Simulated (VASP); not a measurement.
# TiBe2 (Fd-3m) in VASP: notebook

The runs below take TiBe2 through single point, with PBEsol+D3(BJ).

Everything below comes from runs of VASP 6.6.1. Logs are shortened: lines on timing, memory, paths and dates and some standing lists are left out, and cuts for length are marked.

**1. The cell of the first run**

Symmetry: Fd-3m, No. 227, cubic system. The conventional cell has a = 6.438 Å, b = 6.438 Å, c = 6.438 Å, α = 90.00°, β = 90.00°, γ = 90.00°. Ti (site symmetry -43m) has 12 Be at 2.67 Å and 4 Ti at 2.79 Å within 3.5 Å. Within 3.0 Å of Be (site symmetry -3m) lie 6 Be at 2.28 Å and 6 Ti at 2.67 Å.

**2. Single point, PBEsol+D3(BJ)**

Contents of INCAR:

```
ALGO = Normal
EDIFF = 1E-6
ENCUT = 600
GGA = PS
GGA_COMPAT = False
ISIF = 2
ISMEAR = 0
IVDW = 12
LASPH = True
LCHARG = False
LREAL = False
LWAVE = False
NBANDS = 25
NELM = 120
PREC = Accurate
SIGMA = 0.15
```

Contents of KPOINTS:

```
k-points
0
Gamma
  6 6 6
```

Contents of POSCAR:

```
TiBe2
1.0
    0.0000000000      3.2188600000      3.2188600000
    3.2188600000      0.0000000000      3.2188600000
    3.2188600000      3.2188600000      0.0000000000
Ti Be
2 4
Direct
    0.2500000000      0.2500000000      0.2500000000
    0.0000000000      0.0000000000      0.0000000000
    0.6250000000      0.1250000000      0.6250000000
    0.6250000000      0.6250000000      0.1250000000
    0.1250000000      0.6250000000      0.6250000000
    0.6250000000      0.6250000000      0.6250000000
```

Potentials or basis: VASP PAW PBE potentials, release 64 (Ti_sv, Be).

Started as:

```
cat potpaw_PBE.64/Ti_sv/POTCAR potpaw_PBE.64/Be/POTCAR > POTCAR
mpirun -np 1 vasp_std > vasp.out
```

OUTCAR:

```text
EDIFF = 1E-6
   ENCUT = 600
   GGA = PS
   ISIF = 2
   ISMEAR = 0
   IVDW = 12
   LASPH = True
   LREAL = False
   NELM = 120
   PREC = Accurate
 IVDW          = 12

 ion  position               nearest neighbor table
   1  0.250  0.250  0.250-   2 2.79   2 2.79   2 2.79   2 2.79
   2  0.000  0.000  0.000-   1 2.79   1 2.79   1 2.79   1 2.79
   3  0.625  0.125  0.625-   6 2.28   4 2.28   4 2.28   5 2.28   6 2.28   5 2.28
   4  0.625  0.625  0.125-   6 2.28   3 2.28   5 2.28   6 2.28   3 2.28   5 2.28
   5  0.125  0.625  0.625-   6 2.28   4 2.28   3 2.28   3 2.28   4 2.28   6 2.28
   6  0.625  0.625  0.625-   3 2.28   4 2.28   5 2.28   4 2.28   3 2.28   5 2.28

  LATTYP: Found a face centered cubic cell.
 ALAT       =     6.4377200000

  Lattice vectors:

 A1 = (   0.0000000000,   3.2188600000,   3.2188600000)
 A2 = (   3.2188600000,   0.0000000000,   3.2188600000)
 A3 = (   3.2188600000,   3.2188600000,   0.0000000000)

Analysis of symmetry for initial positions (statically):
=====================================================================
 Subroutine PRICEL returns:
 Original cell was already a primitive cell.

 Routine SETGRP: Setting up the symmetry group for a
 face centered cubic supercell.

 Subroutine GETGRP returns: Found 48 space group operations
 (whereof 24 operations were pure point group operations)
 out of a pool of 48 trial point group operations.

The static configuration has the point symmetry T_d .
 The point group associated with its full space group is O_h .

Analysis of symmetry for dynamics (positions and initial velocities):
=====================================================================
 Subroutine PRICEL returns:
 Original cell was already a primitive cell.

 Routine SETGRP: Setting up the symmetry group for a
 face centered cubic supercell.

 Subroutine GETGRP returns: Found 48 space group operations
 (whereof 24 operations were pure point group operations)
 out of a pool of 48 trial point group operations.

The dynamic configuration has the point symmetry T_d .
 The point group associated with its full space group is O_h .

 Subroutine INISYM returns: Found 48 space group operations
 (whereof 24 operations are pure point group operations),
 and found     1 'primitive' translations

----------------------------------------------------------------------------------------
[... 92 lines left out ...]
   EDIFF  = 0.1E-05   stopping-criterion for ELM
   LREAL  =      F    real-space projection
   EDIFFG = 0.1E-04   stopping-criterion for IOM
   NSW    =      0    number of steps for IOM
   IBRION =     -1    ionic relax: 0-MD 1-quasi-New 2-CG
   NFREE  =      0    steps in history (QN), initial steepest desc. (CG)
   ISIF   =      2    stress and relaxation
   ISYM   =      2    0-nonsym 1-usesym 2-fastsym
   POTIM  = 0.5000    time-step for ionic-motion
   TEBEG  =    0.0;   TEEND  =   0.0 temperature during run
   PSTRESS=    0.0 pullay stress
   NELECT =      32.0000    total number of electrons
   NUPDOWN=      -1.0000    fix difference up-down
   EMIN   =  10.00;   EMAX   =-10.00  energy-range for DOS
   EFERMI =   0.00;   METHOD = LEGACY
   ISMEAR =     0;   SIGMA  =   0.15  broadening in eV -4-tet -1-fermi 0-gaus
   EFERMI_NEDOS =   21; number of points for ismear=-14 and -15
   IALGO  =     38    algorithm
   IMIX   =      4    mixing-type and parameters
     AMIX     =   0.40;   BMIX     =  1.00
     AMIX_MAG =   1.60;   BMIX_MAG =  1.00
  volume/ion in A,a.u.               =      11.12        75.02
  Fermi-wavevector in a.u.,A,eV,Ry     =   1.281581  2.421837 22.346888  1.642450
  Thomas-Fermi vector in A             =   2.413943
   LORBIT       =      0    0 simple, 1 ext, 2 COOP (PROOUT), +10 PAW based schemes
   GGA     = PS    functional components
   LHFCALC =     F    Hartree Fock is set to
   AEXX    =    0.0000 exact exchange contribution
   IVDW    =    12    specifies the selected vdW correction
   LEPSILON=     F    determine dielectric tensor
   LRPA    =     F    only Hartree local field effects (RPA)
 non-spin polarized calculation
 Gauss-broadening in eV      SIGMA  =   0.15
  energy-cutoff  :      600.00
  volume of cell :       66.70
 maximum number of plane-waves:      2252
   NGX = 19   NGY = 19   NGZ = 19

 number of electron      32.0000007 magnetization

 Free energy of the ion-electron system (eV)
  ---------------------------------------------------
  ext. energy  EPLUGINS =         0.00000000
  ---------------------------------------------------
  free energy    TOTEN  =       -33.70552120 eV

  energy without entropy =      -33.60279288  energy(sigma->0) =      -33.65415704

 E-fermi :   6.8038     XC(G=0): -11.1509

 val. band max:        6.7936122828   @ k =   0.5000   0.0000   0.0000
 cond. band min:       6.8115987705   @ k =   0.5000   0.3333   0.1667
 fundamental gap:      0.0179864877
 Fermi energy:         6.8038332995

 k-point     1 :       0.0000    0.0000    0.0000
  band No.  band energies     occupation
      1     -49.3730      2.00000
      2     -49.2383      2.00000
      3     -25.8106      2.00000
      4     -25.8106      2.00000
      5     -25.8106      2.00000
      6     -25.5475      2.00000
[... 437 lines left out ...]
     24      10.6918      0.00000
     25      13.4760      0.00000

------------------------ aborting loop because EDIFF is reached ----------------------------------------

 Edisp (eV)   -2.28656

 E8    (eV) :    -1.4537

  FORCE on cell =-STRESS in cart. coord.  units (eV):
  Direction    XX          YY          ZZ          XY          YZ          ZX
  --------------------------------------------------------------------------------------
  -------------------------------------------------------------------------------------
  Total      -3.81085    -3.81085    -3.81085     0.00000     0.00000     0.00000
  in kB     -91.53690   -91.53690   -91.53690     0.00000     0.00000     0.00000
  external pressure =      -91.54 kB  Pullay stress =        0.00 kB

 VOLUME and BASIS-vectors are now :
 -----------------------------------------------------------------------------
  energy-cutoff  :      600.00
  volume of cell :       66.70
      direct lattice vectors                 reciprocal lattice vectors
     0.000000000  3.218860000  3.218860000    -0.155334497  0.155334497  0.155334497
     3.218860000  0.000000000  3.218860000     0.155334497 -0.155334497  0.155334497
     3.218860000  3.218860000  0.000000000     0.155334497  0.155334497 -0.155334497

 POSITION                                       TOTAL-FORCE (eV/Angst)
 -----------------------------------------------------------------------------------
      1.60943      1.60943      1.60943        -0.000000      0.000000      0.000000
      0.00000      0.00000      0.00000        -0.000000     -0.000000     -0.000000
      2.41414      4.02358      2.41414         0.000000      0.000000      0.000000
      2.41414      2.41414      4.02358         0.000000      0.000000     -0.000000
      4.02358      2.41414      2.41414         0.000000      0.000000      0.000000
      4.02358      4.02358      4.02358         0.000000      0.000000     -0.000000
 -----------------------------------------------------------------------------------
    total drift:                                0.000000     -0.000000      0.000000

  FREE ENERGIE OF THE ION-ELECTRON SYSTEM (eV)
  ---------------------------------------------------
  free  energy   TOTEN  =       -35.9920856691 eV

  energy  without entropy=      -35.8893573427  energy(sigma->0) =      -35.94072151
```

Run time: 32 s. Hardware: 1 thread of Intel Xeon (Emerald Rapids), shared host; peak memory 0.22 GiB.

Results:

```
Free energy                : -35.9921 eV
Pressure                   : -9.2 GPa
Band gap on the k mesh     : zero (bands 16 and 17 overlap by 0.97 eV)
Dispersion energy per atom : -0.381 eV
```

Caveat: three body term missing; the cell stands under tension; the PAW data sets were made with another functional, which shifts forces and pressure a little.

**3. Single point, PBEsol+D3(BJ)**

Contents of INCAR:

```
SYSTEM = TiBe2
PREC = Accurate ; ENCUT = 600
EDIFF = 1E-6 ; ISMEAR = 0
SIGMA = 0.15 ; LREAL = .False.
LASPH = .True. ; NELM = 120
ALGO = Normal ; ISIF = 2
LWAVE = .False. ; LCHARG = .True.
GGA = PS ; IVDW = 12
LELF = .True. ; LVHAR = .True.
NBANDS = 25 ; GGA_COMPAT = .False.
```

Contents of KPOINTS:

```
Automatic mesh
0
Gamma
  6 6 6
  0 0 0
```

POSCAR is that of step 2.

Potentials or basis: VASP PAW PBE potentials, release 64 (Ti_sv, Be).

Started as:

```
cat potpaw_PBE.64/Ti_sv/POTCAR potpaw_PBE.64/Be/POTCAR > POTCAR
mpirun -np 1 vasp_std > vasp.out
```

OUTCAR:

```text
SYSTEM = TiBe2
   PREC = Accurate
   ENCUT = 600
   EDIFF = 1E-6
   ISMEAR = 0
   LREAL = .False.
   LASPH = .True.
   NELM = 120
   ISIF = 2
   GGA = PS
   IVDW = 12
 IVDW          = 12

 ion  position               nearest neighbor table
   1  0.250  0.250  0.250-   2 2.79   2 2.79   2 2.79   2 2.79
   2  0.000  0.000  0.000-   1 2.79   1 2.79   1 2.79   1 2.79
   3  0.625  0.125  0.625-   6 2.28   4 2.28   4 2.28   5 2.28   6 2.28   5 2.28
   4  0.625  0.625  0.125-   6 2.28   3 2.28   5 2.28   6 2.28   3 2.28   5 2.28
   5  0.125  0.625  0.625-   6 2.28   4 2.28   3 2.28   3 2.28   4 2.28   6 2.28
   6  0.625  0.625  0.625-   3 2.28   4 2.28   5 2.28   4 2.28   3 2.28   5 2.28

  LATTYP: Found a face centered cubic cell.
 ALAT       =     6.4377200000

  Lattice vectors:

 A1 = (   0.0000000000,   3.2188600000,   3.2188600000)
 A2 = (   3.2188600000,   0.0000000000,   3.2188600000)
 A3 = (   3.2188600000,   3.2188600000,   0.0000000000)

Analysis of symmetry for initial positions (statically):
=====================================================================
 Subroutine PRICEL returns:
[... 175 lines left out ...]
 cond. band min:       6.8115987705   @ k =   0.5000   0.3333   0.1667
 fundamental gap:      0.0179864877
 Fermi energy:         6.8038332995

 k-point     1 :       0.0000    0.0000    0.0000
  band No.  band energies     occupation
      1     -49.3730      2.00000
      2     -49.2383      2.00000
      3     -25.8106      2.00000
      4     -25.8106      2.00000
      5     -25.8106      2.00000
      6     -25.5475      2.00000
[... 437 lines left out ...]
     24      10.6918      0.00000
     25      13.4760      0.00000

------------------------ aborting loop because EDIFF is reached ----------------------------------------

 Edisp (eV)   -2.28656

 E8    (eV) :    -1.4537

  FORCE on cell =-STRESS in cart. coord.  units (eV):
  Direction    XX          YY          ZZ          XY          YZ          ZX
  --------------------------------------------------------------------------------------
  -------------------------------------------------------------------------------------
  Total      -3.81085    -3.81085    -3.81085     0.00000     0.00000     0.00000
  in kB     -91.53690   -91.53690   -91.53690     0.00000     0.00000     0.00000
  external pressure =      -91.54 kB  Pullay stress =        0.00 kB

 VOLUME and BASIS-vectors are now :
 -----------------------------------------------------------------------------
  energy-cutoff  :      600.00
  volume of cell :       66.70
      direct lattice vectors                 reciprocal lattice vectors
     0.000000000  3.218860000  3.218860000    -0.155334497  0.155334497  0.155334497
     3.218860000  0.000000000  3.218860000     0.155334497 -0.155334497  0.155334497
     3.218860000  3.218860000  0.000000000     0.155334497  0.155334497 -0.155334497

 POSITION                                       TOTAL-FORCE (eV/Angst)
 -----------------------------------------------------------------------------------
      1.60943      1.60943      1.60943        -0.000000      0.000000      0.000000
      0.00000      0.00000      0.00000        -0.000000     -0.000000     -0.000000
      2.41414      4.02358      2.41414         0.000000      0.000000      0.000000
      2.41414      2.41414      4.02358         0.000000      0.000000     -0.000000
      4.02358      2.41414      2.41414         0.000000      0.000000      0.000000
      4.02358      4.02358      4.02358         0.000000      0.000000     -0.000000
 -----------------------------------------------------------------------------------
    total drift:                                0.000000     -0.000000      0.000000

  FREE ENERGIE OF THE ION-ELECTRON SYSTEM (eV)
  ---------------------------------------------------
  free  energy   TOTEN  =       -35.9920856691 eV

  energy  without entropy=      -35.8893573427  energy(sigma->0) =      -35.94072151
```

Wall time 52 s (1 thread of Intel Xeon 8481C, shared host); peak memory 0.23 GiB.

What came out:

```yaml
Free_energy: -35.9921 eV
Pressure: -9.2 GPa
Band_gap_on_the_k_mesh: zero (bands 16 and 17 overlap by 0.97 eV)
Dispersion_energy_per_atom: -0.381 eV
```

Levels at points of the mesh, in eV from the Fermi level:
```
           k point  band 14  band 15  band 16  band 17  band 18  band 19
(0.00, 0.00, 0.00)    -1.75    -1.75    -0.58    -0.58    -0.58     2.99
(0.50, 0.00, 0.00)    -0.85    -0.85    -0.01    -0.01     0.04     2.28
(0.50, 0.50, 0.00)    -1.94     0.39     0.39     0.57     0.57     1.91
```

Caveat: three body term missing; the cell stands under tension; the PAW data sets were made with another functional, which shifts forces and pressure a little.
